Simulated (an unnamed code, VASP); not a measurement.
**Cross-check of GaAs between VASP and the unnamed code**

Wanted: the spread between two codes on one cell, functional and k mesh. Of the first pair: The structure shown is the start of the unnamed-code relaxation below; VASP solves that cell, so the two are compared at the walk's first step.

Method: plane waves, with VASP 6.6.1 beside it; r2SCAN, in the unnamed code.

### Step 1. The starting structure

Symmetry: Imm2, No. 44, orthorhombic system. The conventional cell has a = 4.006 Å, b = 4.046 Å, c = 5.666 Å, α = 90.00°, β = 90.00°, γ = 90.00°. Nearest to Ga lie 4 As at 2.45 to 2.47 Å. As has 4 Ga at 2.45 to 2.47 Å nearest. Farther neighbours are not listed.

### Step 2. The unnamed code: relaxation, r2SCAN

The unnamed code runs on its PAW soft_1 files.

The two programs are compared at the cell with which this relaxation starts, whose forces are those of its first step.

input.yaml reads:

```yaml
crystal:
  lattice:
    - [0.0141644702, 2.8470585012, 2.8328940311]
    - [2.8470585012, 0.0141644702, 2.8328940311]
    - [2.8612229714, 2.8612229714, 0.0]
  atoms:
    - { symbol: Ga, position: [0.0, 0.0, 0.0] }
    - { symbol: As, position: [0.75, 0.75, 0.75] }
  conventional_axes: [[0, 0, 1], [1, -1, 0], [1, 1, -1]]
kpoints:
  mp_grid: { grid: [16, 16, 16] }
hamiltonian:
  xc: r2scan
  pseudopotentials: { kind: paw, paw: { folder: soft_1 } }
scf:
  occupations: { method: gaussian, width: 0.02 }
output:
  forces: true
  stress: true
  eigenvalues: true
relax:
  adjacent_minimum: "off"
  f_tol: 0.001
  max_steps: 60
  cell: { stress_tol: 0.01, fix: [a, angles] }
```

The run is started by

```sh
$ dft run input.yaml --threads 4 --pin off --max-ram 10240MiB --backend cpu --events-out ev --progress --plain --runs-dir out
```

Numbers of over 12 decimals in the logs are rounded to 6 here.

What it wrote:

```text
Engine: dft, aarch64-unknown-linux-gnu
Pseudopotentials: kind: paw
Pseudopotential: Ga, paw, valence charge 13, recommended cutoff 500 eV (meta_gga), soft_1/Ga.paw
Pseudopotential: As, paw, valence charge 15, recommended cutoff 500 eV (meta_gga), soft_1/As.paw
Functional definition: r2SCAN
  parameter k0 = 0.174
  parameter k1 = 0.065
  parameter a1 = 4.9479
  exchange = r2scan_x(k0 = k0, k1 = k1, a1 = a1)
  correlation = r2scan_c
Crystal: 2 atoms, lattice volume = 45.924 Å³
Basis set: ecut = 500 eV, 1195 PW (Γ), exchange–correlation on 120×120×120 points (64 copies of the dense FFT grid, shifted against one another)
Bands: 18, of which v1, the nominal top of the filled ones, is band 14 counted from 1 (13 counted from 0)
Symmetry: 4 space group operations
Space group: Imm2 (ITA 44), of the structure as read, at distance tolerance 3.6e-5 Å
k-points: 621 of 4096 (time reversal used)
Non-local potential: Ga, projectors of the file, l = 0: 2, l = 1: 2, l = 2: 3, l = 3: 1
Non-local potential: As, projectors of the file, l = 0: 2, l = 1: 2, l = 2: 3, l = 3: 1
PAW form: soft (Blöchl's): semilocal exchange-correlation on the pseudo side does not see the compensation charge
PAW frozen core: Ga, regenerated for the run's functional (the file was generated under x = pbe(κ = 0.804, μ = 0.219515), c = pbe(β = 0.066725))
PAW frozen core: As, regenerated for the run's functional (the file was generated under x = pbe(κ = 0.804, μ = 0.219515), c = pbe(β = 0.066725))
PAW one-centre angular grid: Ga, 590 points (default); XC on 160 Gauss nodes
PAW one-centre angular grid: As, 590 points (default); XC on 160 Gauss nodes
Initial density: superposition of atomic densities (chi_scale 0.1, normalization cell, long waves kept (reshape's long-wave potential 0.00 eV rms))
Initial wavefunctions: pseudopotential atomic-orbital guess
Functional: x = r2scan, c = r2scan; τ floored in thin density (d = 2e-4 eV/Å³)
iter 1 solved again at ethr=1.98e-3 eV; its pass at ethr=3.10e-3 eV (dr2=5.54e-1 eV) is discarded
SCF iter   1: F=—  HF=-8655.772065 eV  |F-HF|=—  |Δ(HF+E_count)|=         —  Δρ=4.85e-2  dr2=5.59e-1  dr2_τ=5.20e-3  ethr=1.98e-3  ⟨swp⟩=1.0  Hψ=69338  notcnv=0
preconditioner: auto → none  [insulator: Δε(μ)=0.689 eV  Ē_g=16.502 eV  σ=0.020 eV  W_gap=1.00  n_scr=14 (ndim 8)  ℏωp=23.2 eV  f_vac=0.002  D(μ)=0.00/eV (n_scr^D=0)  ε∞_Penn≈3.0]
SCF iter   2: F=—  HF=-8655.767990 eV  |F-HF|=—  |Δ(HF+E_count)|=   4.07e-3  Δρ=2.12e-2  dr2=1.05e-1  dr2_τ=6.41e-4  ethr=1.98e-3  ⟨swp⟩=3.2  Hψ=19394  notcnv=0
SCF iter   3: F=—  HF=-8655.782427 eV  |F-HF|=—  |Δ(HF+E_count)|=   1.44e-2  Δρ=7.26e-3  dr2=1.39e-2  dr2_τ=1.46e-4  ethr=3.75e-4  ⟨swp⟩=2.1  Hψ=19294  notcnv=0
SCF iter   4: F=—  HF=-8655.771514 eV  |F-HF|=—  |Δ(HF+E_count)|=   1.09e-2  Δρ=7.76e-4  dr2=1.05e-4  dr2_τ=3.71e-6  ethr=4.96e-5  ⟨swp⟩=3.0  Hψ=20751  notcnv=0
SCF iter   5: F=—  HF=-8655.771558 eV  |F-HF|=—  |Δ(HF+E_count)|=   4.41e-5  Δρ=2.95e-4  dr2=1.60e-5  dr2_τ=4.89e-7  ethr=3.75e-7  ⟨swp⟩=2.0  Hψ=19944  notcnv=0
SCF iter   6: F=—  HF=-8655.771568 eV  |F-HF|=—  |Δ(HF+E_count)|=   9.61e-6  Δρ=5.43e-5  dr2=6.25e-7  dr2_τ=1.02e-8  ethr=5.72e-8  ⟨swp⟩=2.0  Hψ=19202  notcnv=0
SCF iter   7: F=-8655.771568 eV  HF=-8655.771568 eV  |F-HF|=1.40e-8  |Δ(HF+E_count)|=   5.20e-7  Δρ=8.27e-6  dr2=2.39e-8  dr2_τ=8.12e-10  ethr=3.57e-10  ⟨swp⟩=6.2  Hψ=52638  notcnv=0
SCF 1 converged in 7 iterations: F = -8655.771568 eV  dr2 = 2.39e-8
  greatest PAW one-centre occupation: 0.999 electrons in one spin orbital (limit 2), on the As atom at site 1 (counted from 0), in its partial waves of l = 2
relax step   1: F+E_penalty+E_count = -8655.77156830 eV  Δ(F+E_penalty+E_count) = +0.000e0 eV  max|allowed force component| = 6.525e-2 eV/Å  Δτ_max = 0.0000 Å  P = -0.692 GPa  Ω = 45.924 Å³  fix = [a, alpha, beta, gamma]  reactions: a -1.552 GPa  (7 SCF iters, dr2 threshold 1.00e-7 eV, accepted)
[...]
relax step   2: F+E_penalty+E_count = -8655.77213452 eV  Δ(F+E_penalty+E_count) = -5.662e-4 eV  max|allowed force component| = 8.957e-3 eV/Å  Δτ_max = 0.0034 Å  P = -0.397 GPa  Ω = 45.727 Å³  energy of the carried Pulay correction = +4.897e-5 eV  fix = [a, alpha, beta, gamma]  reactions: a -1.229 GPa  (5 SCF iters, dr2 threshold 2.00e-7 eV, accepted)
[...]
relax step   3: F+E_penalty+E_count = -8655.77214489 eV  Δ(F+E_penalty+E_count) = -1.037e-5 eV  max|allowed force component| = 1.305e-3 eV/Å  Δτ_max = 0.0002 Å  P = -0.395 GPa  Ω = 45.725 Å³  energy of the carried Pulay correction = +4.949e-5 eV  fix = [a, alpha, beta, gamma]  reactions: a -1.194 GPa  (4 SCF iters, dr2 threshold 1.23e-8 eV, accepted)
[...]
relax step   4: F+E_penalty+E_count = -8655.77214463 eV  Δ(F+E_penalty+E_count) = +2.669e-7 eV  max|allowed force component| = 4.193e-5 eV/Å  Δτ_max = 0.0001 Å  P = -0.397 GPa  Ω = 45.726 Å³  energy of the carried Pulay correction = +4.905e-5 eV  fix = [a, alpha, beta, gamma]  reactions: a -1.193 GPa  (4 SCF iters, dr2 threshold 1.06e-10 eV, accepted)
[...]
relax step   5: F+E_penalty+E_count = -8655.77209609 eV  Δ(F+E_penalty+E_count) = +4.853e-5 eV  max|allowed force component| = 4.626e-5 eV/Å  Δτ_max = 0.0000 Å  P = -0.398 GPa  Ω = 45.726 Å³  fix = [a, alpha, beta, gamma]  reactions: a -1.194 GPa  stress off target by 9.24e-4 GPa on what of the cell is left free  SCF on the basis re-selected at this cell (its energy is not comparable with the rows above)  (6 SCF iters)
basis re-selected at this cell: Δ(F+E_penalty+E_count) = +4.853e-5 eV, ΔP = -0.001 GPa vs the last step (what re-selecting the basis moved, of the pressure what is left beyond the Pulay correction that the steps carried, after the strain that the cell walked since its last selection, with what the two solves' SCF thresholds leave and, on support functions, any second-order correction that the steps lacked; it is no m [...]
SCF converged after 6 iterations
Free energy (F): -8655.772096 eV
Harris-Foulkes:  -8655.772096 eV  (|F-HF|=0.00e0)
Internal energy: -8655.772096 eV  (E = F + TS)
E sigma→0 (E₀):  -8655.772096 eV
Fermi energy:    7.991627 eV
--- Per-component energies (eV) ---
  E_band       = -342.344989
  E_kinetic    = 208.629117
  E_local      = -3678.379939  (includes V_loc(G=0)·N_el)
  E_nonlocal   = -484.192818
  E_hartree    = 2142.890743
  E_xc         = -123.464273
  E_vxc        = -135.801282  (∫ρ·V_xc dr)
  E_paw        = -4031.182720  (= ΣΔE_a)
  E_vpaw       = -545.506765  (= ΣTr[D̂ρ^β])
  E_aug_tail   = 0.000053  (compensation charges beyond the density's cutoff)
  E_vtau       = 7.125155  (kinetic-family band-sum trace: ∫τ·v_τ [+ j·A + Jᵃ·Aᵃ] dr)
  E_ewald      = -2687.961800
  E_core_change = -2.110460  (= ΣΔE_core)
  E_smearing   = -0.000000  (= −TS)
  E_closure    = 0.000000  (closes the sum)
  Σ components = -8655.772096   (vs F -8655.772096, Δ=0.00e0)
--- Forces (eV/Å), atoms counted from 1 ---
  atom   1  Ga     0.00000000    -0.00000000    -0.00004633
  atom   2  As     0.00000000    -0.00000000     0.00004618
  max |Σ_I F_I| component: 1.51e-7 eV/Å
--- Stress (GPa, compression-positive) ---
       -0.596838      -0.596689      -0.000000
       -0.596689      -0.596838       0.000000
       -0.000000       0.000000      -0.000924
  P = ⅓ Tr σ = -0.3982 GPa (-3.982 kbar)
--- Band table (eV; the first three rows and the last of 621) ---
  k-point 0: bands = [... 10 lower, -5.6011, 7.4602, 7.5343, 7.5487, 8.4345, 11.5208, 11.5509, 11.6298]
  k-point 1: bands = [... 10 lower, -5.5536, 6.7208, 7.4580, 7.4678, 9.0054, 11.6045, 11.6507, 11.7277]
  k-point 2: bands = [... 10 lower, -5.4135, 5.5776, 7.2918, 7.2942, 9.4650, 11.8779, 11.9770, 12.0534]
  k-point 620: bands = [... 10 lower, -3.0071, 0.6306, 4.6855, 4.8011, 9.2279, 9.4570, 18.2768, 18.3320]
--- Relaxed structure (4 steps of the walk, 4 accepted, 1 SCFs on fresh bases) ---
  F+E_penalty+E_count = -8655.77209609 eV   max|allowed force component| = 4.626e-5 eV/Å   (the final SCF, on the basis selected at the relaxed cell)
  cell:  # Å, volume = 45.7263 Å³
    - [0.014333, 2.846889, 2.821019]
    - [2.846889, 0.014333, 2.821019]
    - [2.8612229714, 2.8612229714, 9.400922406652348e-19]
  atoms:
    - { symbol: Ga, position: [-0.000652093, -0.000652093, 0.000652093] }
    - { symbol: As, position: [0.750652, 0.750652, 0.749348] }
```

Run time: 4.1 min. Hardware: 4 threads of Arm Neoverse N1, shared host; peak memory 1.1 GiB.

In the SCF lines HF is the Harris–Foulkes energy and dr2 the Hartree energy of the density residual, in eV; the loop may stop once dr2 is under the threshold and the program's other checks hold. Hψ counts applications of the Hamiltonian.

### Step 3. VASP: single point, r2SCAN, start cell, pair 1

The same cell, functional, mesh and smearing now go to VASP, with its own data sets.

Lines of VASP's logs that name or quote its potential files are left out.

INCAR reads:

```
SYSTEM = GaAs
PREC = Accurate
ENCUT = 440
EDIFF = 1E-06
NELM = 120
ISMEAR = 0
SIGMA = 0.02
LREAL = .FALSE.
ALGO = Normal
METAGGA = R2SCAN
LASPH = .TRUE.
NBANDS = 15
LORBIT = 11
LWAVE = .FALSE.
LCHARG = .FALSE.
ISIF = 2
GGA_COMPAT = .FALSE.
EFERMI = MIDGAP
LMIXTAU = .TRUE.
KPAR = 2
```

POSCAR reads:

```
GaAs
1.0
    0.0141640000      2.8470590000      2.8328940000
    2.8470590000      0.0141640000      2.8328940000
    2.8612230000      2.8612230000      0.0000000000
Ga As
1 1
Direct
    0.0000000000      0.0000000000      0.0000000000
    0.7500000000      0.7500000000      0.7499998252
```

KPOINTS reads:

```
Automatic mesh
0
Gamma
16 16 16
0 0 0
```

PAW data sets: Ga_d and As (PBE family, release 64).

The run is started by

```sh
$ mpirun -np 2 vasp_std
```

What it wrote:

```text
[banner, memory and clock lines left out]
running    2 mpi-ranks, on    1 nodes
 distrk:  each k-point on    1 cores,    2 groups
 distr:  one band on    1 cores,    1 groups

 POSCAR found type information on POSCAR GaAs
 POSCAR found :  2 types and       2 ions
|                                                                             |
|               ----> ADVICE to this user running VASP <----                  |
|                                                                             |
|     You enforced a specific xc type in the INCAR file but a different       |
|     [... a line on the potential file left out ...]
|     I HOPE YOU KNOW WHAT YOU ARE DOING!                                     |
|                                                                             |

 LDA part: xc-table for (None), standard interpolation
 POSCAR, INCAR and KPOINTS ok, starting setup
 FFT: planning ... GRIDC
 FFT: planning ... GRID_SOFT
 FFT: planning ... GRID
 WAVECAR not read
 entering main loop
       N       E                     dE             d eps       ncg     rms          rms(c)
DAV:   1     0.592268704197E+02    0.59227E+02   -0.85559E+03 19053   0.154E+03
DAV:   2    -0.229747376257E+02   -0.82202E+02   -0.78745E+02 21143   0.301E+02
DAV:   3    -0.290486613022E+02   -0.60739E+01   -0.60542E+01 22627   0.678E+01
DAV:   4    -0.291388406463E+02   -0.90179E-01   -0.90164E-01 22656   0.930E+00
DAV:   5    -0.291401350091E+02   -0.12944E-02   -0.12943E-02 23660   0.985E-01    0.312E+00
DAV:   6    -0.270015869641E+02    0.21385E+01   -0.56614E-01 21115   0.148E+01    0.191E+00
DAV:   7    -0.270898465026E+02   -0.88260E-01   -0.30289E-01 20415   0.660E+00    0.861E-01
DAV:   8    -0.270308920817E+02    0.58954E-01   -0.13938E-01 18798   0.439E+00    0.344E-01
DAV:   9    -0.269474149228E+02    0.83477E-01   -0.23711E-01 18679   0.402E+00    0.235E-01
DAV:  10    -0.269607339063E+02   -0.13319E-01   -0.81832E-02 18707   0.237E+00    0.725E-02
DAV:  11    -0.270518343746E+02   -0.91100E-01   -0.47155E-02 18644   0.172E+00    0.613E-02
DAV:  12    -0.270490049148E+02    0.28295E-02   -0.12390E-03 25560   0.336E-01    0.290E-02
DAV:  13    -0.270533586125E+02   -0.43537E-02   -0.13461E-03 19358   0.367E-01    0.152E-02
DAV:  14    -0.270538493546E+02   -0.49074E-03   -0.31919E-04 23656   0.192E-01    0.626E-03
DAV:  15    -0.270539211730E+02   -0.71818E-04   -0.55258E-05 20170   0.855E-02    0.627E-03
DAV:  16    -0.270539336748E+02   -0.12502E-04   -0.30129E-06 24566   0.186E-02    0.350E-03
DAV:  17    -0.270539345358E+02   -0.86104E-06   -0.40130E-07 16434   0.797E-03
   1 F= -.27053935E+02 E0= -.27053935E+02  d E =0.000000E+00
```

(Continued in part 2 of 2.)

[Lines on the potential files, build, host, timing and source positions are cut from VASP's logs without a mark.]

[Logs are printed without paths, hosts, clocks, repeated set-up lines and the standing remarks that a program may print on its own settings, such as how far it seeks lower states.]

[Hosts, paths, dates, database ids (printed as entryN), source tags and the programs' standing remarks are cut or masked in the printed files.]

[VASP runs that did not converge can be left out without a line of their own.]
